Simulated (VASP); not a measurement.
# AgBr: what moves the LDA gap besides the functional, part 2 of 2

Aim: test what besides the functional moves the gap of AgBr. The starting structure is a measured crystal structure from the Crystallography Open Database. Cell and atoms stay as given unless a step says otherwise.

VASP 6.6.1.

Results so far: reference 0.405 eV; cell and atoms relaxed by LDA 0.410 eV; no band path 0.405 eV.

The database entry behind the starting cell differs from later determinations by our own check (about 0.6 % short of the room-temperature cell), so it need not match the best structure at ambient conditions.

**5. Bands with a cutoff of 400 eV (continued)**

Level of this step: LDA; plane waves and PAW (Ag, Br) (VASP).

Parts of OUTCAR (step 5):

```text
  Total       -1.2807802     -1.2807802     -1.2807802     -0.0000000      0.0000000      0.0000000
  in kB      -43.3951710    -43.3951710    -43.3951710     -0.0000000      0.0000000      0.0000000
  external PRESSURE =     -43.3951710 kB  Pullay stress =       0.0000000 kB

 POSITION                                       TOTAL-FORCE (eV/Angst)
 -----------------------------------------------------------------------------------
      0.00000      0.00000      0.00000        -0.000000     -0.000000     -0.000000
      2.87015      2.87015      2.87015         0.000000      0.000000      0.000000
 -----------------------------------------------------------------------------------
    total drift:                                0.000000      0.000000      0.000000

  FREE ENERGIE OF THE ION-ELECTRON SYSTEM (eV)
  ---------------------------------------------------
  free  energy   TOTEN  =        -6.3582321348 eV

  energy  without entropy=       -6.3582321348  energy(sigma->0) =       -6.35823213

[... 1 part as in an earlier step ...]

[... 2 further parts left out ...]
[key lines of the parts left out:]
E-fermi :   3.6878
```

With a cutoff of 400 eV the gap is 0.408 eV, +0.004 eV from the reference.

**6. Bands with a 10×10×10 mesh**

Against step 2 the input has a 10×10×10 mesh.

INCAR

```
SYSTEM = AgBr
PREC = Accurate
ENCUT = 350
EDIFF = 1E-06
NELM = 100
ISMEAR = 0
SIGMA = 0.03
LREAL = .FALSE.
ALGO = Normal
GGA = CA
NBANDS = 21
LORBIT = 11
LWAVE = .FALSE.
LCHARG = .FALSE.
KPAR = 4
```

POSCAR

```
AgBr
1.0
    0.0000000000      2.8701500000      2.8701500000
    2.8701500000      0.0000000000      2.8701500000
    2.8701500000      2.8701500000      0.0000000000
Ag Br
1 1
Direct
    0.0000000000      0.0000000000      0.0000000000
    0.5000000000      0.5000000000      0.5000000000
```

KPOINTS

```
Automatic mesh
0
Gamma
10 10 10
0 0 0
```

KPOINTS_OPT

```
Line mode
10
Line-mode
Reciprocal
  0.00000000   0.00000000   0.00000000 GAMMA
  0.50000000   0.00000000   0.50000000 X

  0.50000000   0.00000000   0.50000000 X
  0.50000000   0.25000000   0.75000000 W

  0.50000000   0.25000000   0.75000000 W
  0.37500000   0.37500000   0.75000000 K

  0.37500000   0.37500000   0.75000000 K
  0.00000000   0.00000000   0.00000000 GAMMA

  0.00000000   0.00000000   0.00000000 GAMMA
  0.50000000   0.50000000   0.50000000 L

  0.50000000   0.50000000   0.50000000 L
  0.62500000   0.25000000   0.62500000 U

  0.62500000   0.25000000   0.62500000 U
  0.50000000   0.25000000   0.75000000 W

  0.50000000   0.25000000   0.75000000 W
  0.50000000   0.50000000   0.50000000 L

  0.50000000   0.50000000   0.50000000 L
  0.37500000   0.37500000   0.75000000 K

  0.62500000   0.25000000   0.62500000 U
  0.50000000   0.00000000   0.50000000 X
```

The projector-augmented-wave data sets are Ag and Br (LDA family, release 64).

Run with:

```console
mpirun -np 4 vasp_std
```

Output:

```text
[... set-up lines as in an earlier step ...]
 entering main loop
       N       E                     dE             d eps       ncg     rms          rms(c)
DAV:   1     0.801703046367E+02    0.80170E+02   -0.64118E+03  2070   0.551E+02
DAV:   2    -0.342358216897E+01   -0.83594E+02   -0.77074E+02  2284   0.155E+02
DAV:   3    -0.645645184267E+01   -0.30329E+01   -0.30154E+01  2376   0.295E+01
DAV:   4    -0.647403928241E+01   -0.17587E-01   -0.17586E-01  2232   0.245E+00
[...]
DAV:   8    -0.636009136528E+01    0.14585E-02   -0.23069E-03  2304   0.350E-01    0.190E-01
DAV:   9    -0.636000693370E+01    0.84432E-04   -0.17246E-04  2322   0.126E-01    0.348E-02
DAV:  10    -0.636000779831E+01   -0.86462E-06   -0.70350E-06  2249   0.324E-02
   1 F= -.63600078E+01 E0= -.63600078E+01  d E =-.519301E-18
 Start KPOINTS_OPT (optional k-point list driver)
k-point batch [1-47\100]
       N       E                     dE             ncg
DAV:   1     0.337162797593E+04   -0.14809E+05     2078
DAV:   2    -0.395412513593E+03   -0.37670E+04     2268
DAV:   3    -0.518751805572E+03   -0.12334E+03     2396
DAV:   4    -0.519438549986E+03   -0.68674E+00     2240
DAV:   5    -0.519446264494E+03   -0.77145E-02     2479
DAV:   6    -0.519446398256E+03   -0.13376E-03     2248
DAV:   7    -0.519446400700E+03   -0.24433E-05     2011
DAV:   8    -0.519446400909E+03   -0.20904E-06     1532
[...]
k-point batch [95-100\100]
       N       E                     dE             ncg
DAV:   1     0.212060886142E+05   -0.29245E+04      268
DAV:   2     0.207445230389E+05   -0.46157E+03      290
DAV:   3     0.207299301251E+05   -0.14593E+02      297
DAV:   4     0.207298532728E+05   -0.76852E-01      295
DAV:   5     0.207298525039E+05   -0.76895E-03      318
DAV:   6     0.207298524916E+05   -0.12263E-04      295
DAV:   7     0.207298524914E+05   -0.22305E-06      286
```

Run time: 19 s. Hardware: 4 MPI ranks of AMD EPYC 7R43, shared host; peak memory 0.52 GiB.

Parts of OUTCAR (step 6):

```text
  Total       -1.3528175     -1.3528175     -1.3528175     -0.0000000      0.0000000      0.0000000
  in kB      -45.8359267    -45.8359267    -45.8359267     -0.0000000      0.0000000      0.0000000
  external PRESSURE =     -45.8359267 kB  Pullay stress =       0.0000000 kB

 POSITION                                       TOTAL-FORCE (eV/Angst)
 -----------------------------------------------------------------------------------
      0.00000      0.00000      0.00000         0.000000      0.000000      0.000000
      2.87015      2.87015      2.87015         0.000000      0.000000     -0.000000
 -----------------------------------------------------------------------------------
    total drift:                                0.000000      0.000000      0.000000

  FREE ENERGIE OF THE ION-ELECTRON SYSTEM (eV)
  ---------------------------------------------------
  free  energy   TOTEN  =        -6.3600077983 eV

  energy  without entropy=       -6.3600077983  energy(sigma->0) =       -6.36000780

[... 1 part as in an earlier step ...]

[... 2 further parts left out ...]
[key lines of the parts left out:]
E-fermi :   3.6676
```

With a 10×10×10 mesh the gap is 0.406 eV, +0.001 eV from the reference.

**7. All runs side by side**

| run | gap (eV) | change (eV) | core minutes |
| --- | --- | --- | --- |
| reference | 0.405 | - | 0.827 |
| cell and atoms relaxed by LDA | 0.41 | 0.006 | 0.667 |
| no band path | 0.405 | 0.0 | 0.253 |
| a cutoff of 400 eV | 0.408 | 0.004 | 0.88 |
| a 10×10×10 mesh | 0.406 | 0.001 | 1.27 |

Core minutes are wall time times ranks of the run shown, on a shared host.

**8. Results**

| Quantity | Value |
| --- | --- |
| reference gap | 0.405 eV |
| gap with cell and atoms relaxed by LDA | 0.410 eV |
| gap with no band path | 0.405 eV |
| gap with a cutoff of 400 eV | 0.408 eV |
| gap with a 10×10×10 mesh | 0.406 eV |

Among the runs that read a gap along the path, the one with cell and atoms relaxed by LDA moves it most, by +0.006 eV. On finer settings it changes by +0.004 eV with a cutoff of 400 eV and +0.001 eV with a 10×10×10 mesh. The functional's own error isn't tested here. Further runs on this material are not shown.

[Lines on the potential files, build, host, timing and source positions are cut from VASP's logs without a mark.]

[Logs are printed without paths, hosts, clocks, repeated set-up lines and the standing remarks that a program may print on its own settings, such as how far it seeks lower states.]

[Hosts, paths, dates, database ids (printed as entryN), source tags and the programs' standing remarks are cut or masked in the printed files.]
